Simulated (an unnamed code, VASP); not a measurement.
# B6P (R-3m) in two plane-wave programs, part 2 of 2

Wanted: the spread between two codes on one cell, functional and k mesh. The cell is taken from a series of runs on this material, whose earlier steps may have relaxed, scaled, displaced or heated it; both programs get it as it stands.

VASP 6.6.1 and the unnamed code.

So far: The starting structure; VASP: relaxation of cell and atoms, PBE.

**3. The unnamed code: relaxation of cell and atoms, PBE**

Level of this step: the unnamed code beside VASP: Kohn-Sham DFT, plane waves, PBE (unnamed code).

The unnamed code runs on its default PAW (the set named soft_2) files.

The same cell, functional, mesh and smearing now go to the unnamed code.

The input, input.yaml:

```yaml
crystal:
  lattice:
    - [2.9896833, 1.7260945, 3.9425516]
    - [-2.9896833, 1.7260945, 3.9425516]
    - [0.0, -3.452189, 3.9425516]
  atoms:
    - { symbol: B, position: [0.1840465, 0.7173267, 0.1840465] }
    - { symbol: B, position: [0.1840465, 0.1840465, 0.7173267] }
    - { symbol: B, position: [0.7173267, 0.1840465, 0.1840465] }
    - { symbol: B, position: [0.2826733, 0.8159535, 0.8159535] }
    - { symbol: B, position: [0.8159535, 0.2826733, 0.8159535] }
    - { symbol: B, position: [0.8159535, 0.8159535, 0.2826733] }
    - { symbol: B, position: [0.01281765, 0.32655965, 0.01281765] }
    - { symbol: B, position: [0.01281765, 0.01281765, 0.32655965] }
    - { symbol: B, position: [0.32655965, 0.01281765, 0.01281765] }
    - { symbol: B, position: [0.67344035, 0.98718235, 0.98718235] }
    - { symbol: B, position: [0.98718235, 0.67344035, 0.98718235] }
    - { symbol: B, position: [0.98718235, 0.98718235, 0.67344035] }
    - { symbol: P, position: [0.40525432, 0.40525432, 0.40525432] }
    - { symbol: P, position: [0.59474568, 0.59474568, 0.59474568] }
basis:
  ecutwfc: 420
  xc_grid: 2
hamiltonian:
  xc: pbe
kpoints:
  mp_grid: { grid: [6, 6, 6] }
scf:
  occupations: { method: fermi_dirac, width: 0.01 }
  max_iter: 150
output:
  forces: true
  stress: true
relax:
  f_tol: 0.01
  max_steps: 60
  cell: {}
checkpoint:
  write: "../pbe.run"
  compress: false
  write_wavefunctions: false
  write_every: 100000
```

The run is started by

```sh
dft run input.yaml --threads 1 --pin off --max-ram 2355MiB --backend cpu --events-out ev --progress --plain --runs-dir out
```

Numbers of over 12 decimals in the logs are rounded to 6 here.

Log:

```text
Engine: dft, x86_64-unknown-linux-gnu
Pseudopotentials: kind: paw
Pseudopotential: B, paw, valence charge 3, recommended cutoff 420 eV (normal), B.paw
Pseudopotential: P, paw, valence charge 5, recommended cutoff 420 eV (normal), P.paw
Functional definition: PBE
  parameter kappa = 0.804
  parameter beta = 0.066725
  exchange = pbe_x(kappa = kappa, mu = beta*pi^2/3)
  correlation = pbe_c(beta = beta)
Crystal: 14 atoms, lattice volume = 122.073 Å³
Basis set: ecut = 420 eV, 2377 PW (Γ), exchange–correlation on 72×72×72 points (8 copies of the dense FFT grid, shifted against one another)
Bands: 37, of which v1, the nominal top of the filled ones, is band 23 counted from 1 (22 counted from 0)
Symmetry: 12 space group operations
Space group: R-3m (ITA 166), of the structure as read, at distance tolerance 5.0e-5 Å
k-points: 32 of 216
Non-local potential: B, projectors of the file, l = 0: 2, l = 1: 2, l = 2: 1
Non-local potential: P, projectors of the file, l = 0: 2, l = 1: 2, l = 2: 2
PAW form: soft (Blöchl's): semilocal exchange-correlation on the pseudo side does not see the compensation charge
PAW one-centre angular grid: B, 110 points (default); XC on 64 Gauss nodes
PAW one-centre angular grid: P, 110 points (default); XC on 64 Gauss nodes
Initial density: superposition of atomic densities (neutral atoms: chi_scale 0, normalization atom), corrected by the library's trained network
Initial wavefunctions: pseudopotential atomic-orbital guess
Functional: x = pbe(κ = 0.804, μ = 0.219515), c = pbe(β = 0.066725)
SCF iter   1: F=—  HF=-3386.501663 eV  |F-HF|=—  |Δ(HF+E_count)|=         —  Δρ=5.95e-3  dr2=1.15e-1  ethr=1.77e-3  ⟨swp⟩=6.3  Hψ=6111  notcnv=0  defer=55
preconditioner: auto → Resta (q_TF=auto, 2.319 Å⁻¹)  ε∞=4.6  [insulator: Δε(μ)=2.659 eV  Ē_g=11.989 eV  σ=0.010 eV  W_gap=1.00  n_scr=20 (ndim 8)  ℏωp=22.8 eV  f_vac=0.000  D(μ)=0.00/eV (n_scr^D=0)  ε∞_Penn≈4.6]
SCF iter   2: F=—  HF=-3386.473713 eV  |F-HF|=—  |Δ(HF+E_count)|=   2.80e-2  Δρ=2.93e-3  dr2=2.30e-2  ethr=2.50e-4  ⟨swp⟩=2.0  Hψ=1667  notcnv=0  defer=223
SCF iter   3: F=—  HF=-3386.467532 eV  |F-HF|=—  |Δ(HF+E_count)|=   6.18e-3  Δρ=6.69e-4  dr2=4.27e-4  ethr=5.01e-5  ⟨swp⟩=3.2  Hψ=1872  notcnv=0  defer=223
SCF iter   4: F=—  HF=-3386.467564 eV  |F-HF|=—  |Δ(HF+E_count)|=   3.15e-5  Δρ=1.35e-4  dr2=3.68e-5  ethr=9.29e-7  ⟨swp⟩=2.1  Hψ=1580  notcnv=0  defer=223
SCF iter   5: F=—  HF=-3386.467536 eV  |F-HF|=—  |Δ(HF+E_count)|=   2.76e-5  Δρ=4.33e-5  dr2=2.60e-6  ethr=7.99e-8  ⟨swp⟩=2.4  Hψ=1723  notcnv=0  defer=223
SCF iter   6: F=-3386.467538 eV  HF=-3386.467538 eV  |F-HF|=7.06e-8  |Δ(HF+E_count)|=   1.68e-6  Δρ=8.81e-6  dr2=8.99e-8  ethr=2.17e-10  ⟨swp⟩=3.9  Hψ=4544  notcnv=0
SCF 1 converged in 6 iterations: F = -3386.467538 eV  dr2 = 8.99e-8
  greatest PAW one-centre occupation: 0.778 electrons in one spin orbital (limit 2), on the P atom at site 13 (counted from 0), in its partial waves of l = 0
relax step   1: F+E_penalty+E_count = -3386.46753813 eV  Δ(F+E_penalty+E_count) = +0.000e0 eV  max|allowed force component| = 5.289e-2 eV/Å  Δτ_max = 0.0000 Å  P = +1.391 GPa  Ω = 122.073 Å³  (6 SCF iters, dr2 threshold 1.00e-7 eV, accepted)
[...]
relax step   2: F+E_penalty+E_count = -3386.47021248 eV  Δ(F+E_penalty+E_count) = -2.674e-3 eV  max|allowed force component| = 1.807e-2 eV/Å  Δτ_max = 0.0021 Å  P = +0.594 GPa  Ω = 122.569 Å³  energy of the carried Pulay correction = -8.528e-4 eV  (4 SCF iters, dr2 threshold 1.40e-6 eV, accepted)
[...]
relax step   3: F+E_penalty+E_count = -3386.47037218 eV  Δ(F+E_penalty+E_count) = -1.597e-4 eV  max|allowed force component| = 5.073e-3 eV/Å  Δτ_max = 0.0012 Å  P = +0.018 GPa  Ω = 122.913 Å³  energy of the carried Pulay correction = -1.443e-3 eV  (4 SCF iters, dr2 threshold 9.73e-7 eV, accepted)
[...]
relax step   4: F+E_penalty+E_count = -3386.47035482 eV  Δ(F+E_penalty+E_count) = +1.736e-5 eV  max|allowed force component| = 1.427e-3 eV/Å  Δτ_max = 0.0003 Å  P = -0.000 GPa  Ω = 122.926 Å³  energy of the carried Pulay correction = -1.465e-3 eV  (4 SCF iters, dr2 threshold 1.06e-8 eV, accepted)
[...]
relax step   5: F+E_penalty+E_count = -3386.47176566 eV  Δ(F+E_penalty+E_count) = -1.411e-3 eV  max|allowed force component| = 1.290e-3 eV/Å  Δτ_max = 0.0000 Å  P = +0.014 GPa  Ω = 122.926 Å³  stress off target by 2.28e-2 GPa  SCF on the basis re-selected at this cell (its energy is not comparable with the rows above)  (4 SCF iters)
basis re-selected at this cell: Δ(F+E_penalty+E_count) = -1.411e-3 eV, ΔP = +0.014 GPa vs the last step (what re-selecting the basis moved, of the pressure what is left beyond the Pulay correction that the steps carried, after the strain that the cell walked since its last selection, with what the two solves' SCF thresholds leave and, on support functions, any second-order correction that the steps lacked; it is no m [...]
SCF converged after 4 iterations
Free energy (F): -3386.471766 eV
Harris-Foulkes:  -3386.471766 eV  (|F-HF|=4.55e-13)
Internal energy: -3386.471766 eV  (E = F + TS)
E sigma→0 (E₀):  -3386.471766 eV
Fermi energy:    8.869418 eV
--- Per-component energies (eV) ---
  E_band       = 98.970496
  E_kinetic    = 742.331509
  E_local      = -543.770603  (includes V_loc(G=0)·N_el)
  E_nonlocal   = 203.501477
  E_hartree    = 165.342407
  E_xc         = -514.170167
  E_vxc        = -586.391493  (∫ρ·V_xc dr)
  E_paw        = -2082.261864  (= ΣΔE_a)
  E_vpaw       = -47.385324  (= ΣTr[D̂ρ^β])
  E_aug_tail   = -0.000029  (compensation charges beyond the density's cutoff)
  E_ewald      = -1357.444495
  E_smearing   = -0.000000  (= −TS)
  E_closure    = 0.000000  (closes the sum)
  Σ components = -3386.471766   (vs F -3386.471766, Δ=0.00e0)
--- Forces (eV/Å), atoms counted from 1 ---
  atom   1  B      0.00111715    -0.00064499    -0.00007703
  atom   2  B      0.00000000     0.00128998    -0.00007703
  atom   3  B     -0.00111715    -0.00064499    -0.00007703
  atom   4  B      0.00111715     0.00064499     0.00007703
  atom   5  B     -0.00111715     0.00064499     0.00007703
  atom   6  B     -0.00000000    -0.00128998     0.00007703
  atom   7  B     -0.00001206     0.00000696     0.00061472
  atom   8  B     -0.00000000    -0.00001392     0.00061472
  atom   9  B      0.00001206     0.00000696     0.00061472
  atom  10  B     -0.00001206    -0.00000696    -0.00061472
  atom  11  B      0.00001206    -0.00000696    -0.00061472
  atom  12  B      0.00000000     0.00001392    -0.00061472
  atom  13  P      0.00000000    -0.00000000    -0.00015780
  atom  14  P     -0.00000000     0.00000000     0.00015780
  max |Σ_I F_I| component: 6.94e-18 eV/Å
--- Stress (GPa, compression-positive) ---
        0.022815       0.000000       0.000000
        0.000000       0.022815      -0.000000
        0.000000      -0.000000      -0.004134
  P = ⅓ Tr σ = 0.0138 GPa (0.138 kbar)
--- Relaxed structure (4 steps of the walk, 4 accepted, 1 SCFs on fresh bases) ---
  F+E_penalty+E_count = -3386.47176566 eV   max|allowed force component| = 1.290e-3 eV/Å   (the final SCF, on the basis selected at the relaxed cell)
  cell:  # Å, volume = 122.9263 Å³
    - [2.996788, 1.730196, 3.951320]
    - [-2.996788, 1.730196, 3.951320]
    - [0, -3.460393, 3.951320]
  atoms:
    - { symbol: B, position: [0.183757, 0.717769, 0.183757] }
    - { symbol: B, position: [0.183757, 0.183757, 0.717769] }
    - { symbol: B, position: [0.717769, 0.183757, 0.183757] }
    - { symbol: B, position: [0.282231, 0.816243, 0.816243] }
    - { symbol: B, position: [0.816243, 0.282231, 0.816243] }
    - { symbol: B, position: [0.816243, 0.816243, 0.282231] }
    - { symbol: B, position: [0.012882, 0.326413, 0.012882] }
    - { symbol: B, position: [0.012882, 0.012882, 0.326413] }
    - { symbol: B, position: [0.326413, 0.012882, 0.012882] }
    - { symbol: B, position: [0.673587, 0.987118, 0.987118] }
    - { symbol: B, position: [0.987118, 0.673587, 0.987118] }
    - { symbol: B, position: [0.987118, 0.987118, 0.673587] }
    - { symbol: P, position: [0.405002, 0.405002, 0.405002] }
    - { symbol: P, position: [0.594998, 0.594998, 0.594998] }
```

Run time: 29 s. Hardware: 1 thread of Intel Xeon Platinum 8259CL at 2.50GHz (Skylake/Cascade Lake), shared host; peak memory 0.49 GiB.

**4. Comparison**

Known differences besides the potentials themselves: the cutoff is 420 eV in the unnamed code and 500 eV in VASP; the unnamed code adds a Pulay correction to the stress that steers its cell, VASP none. Total energies have different zeros and are not compared.

Compared:

| quantity | unnamed code | VASP | difference |
| --- | --- | --- | --- |
| volume (Å³) | 122.93 | 122.89 | +0.03 % |
| edge a after relaxation, in the typed setting (Å) | 5.252 | 5.252 | +0.01 % |

**5. Summary of results**

```yaml
difference_in_volume_relaxation_of_cell_and_atoms_pbe: 0.029 %
```

What this shows: The difference in volume is 0.029 % (relaxation of cell and atoms, PBE), within the 1.2 % picked in this series as the mark of a large difference, as far as the stopping tolerances let one tell. How closely two codes agree says nothing of how well the functional describes the real material.

[Lines on the potential files, build, host, timing and source positions are cut from VASP's logs without a mark.]

[Logs are printed without paths, hosts, clocks, repeated set-up lines and the standing remarks that a program may print on its own settings, such as how far it seeks lower states.]

[Hosts, paths, dates, database ids (printed as entryN), source tags and the programs' standing remarks are cut or masked in the printed files.]

[VASP runs that did not converge can be left out without a line of their own.]
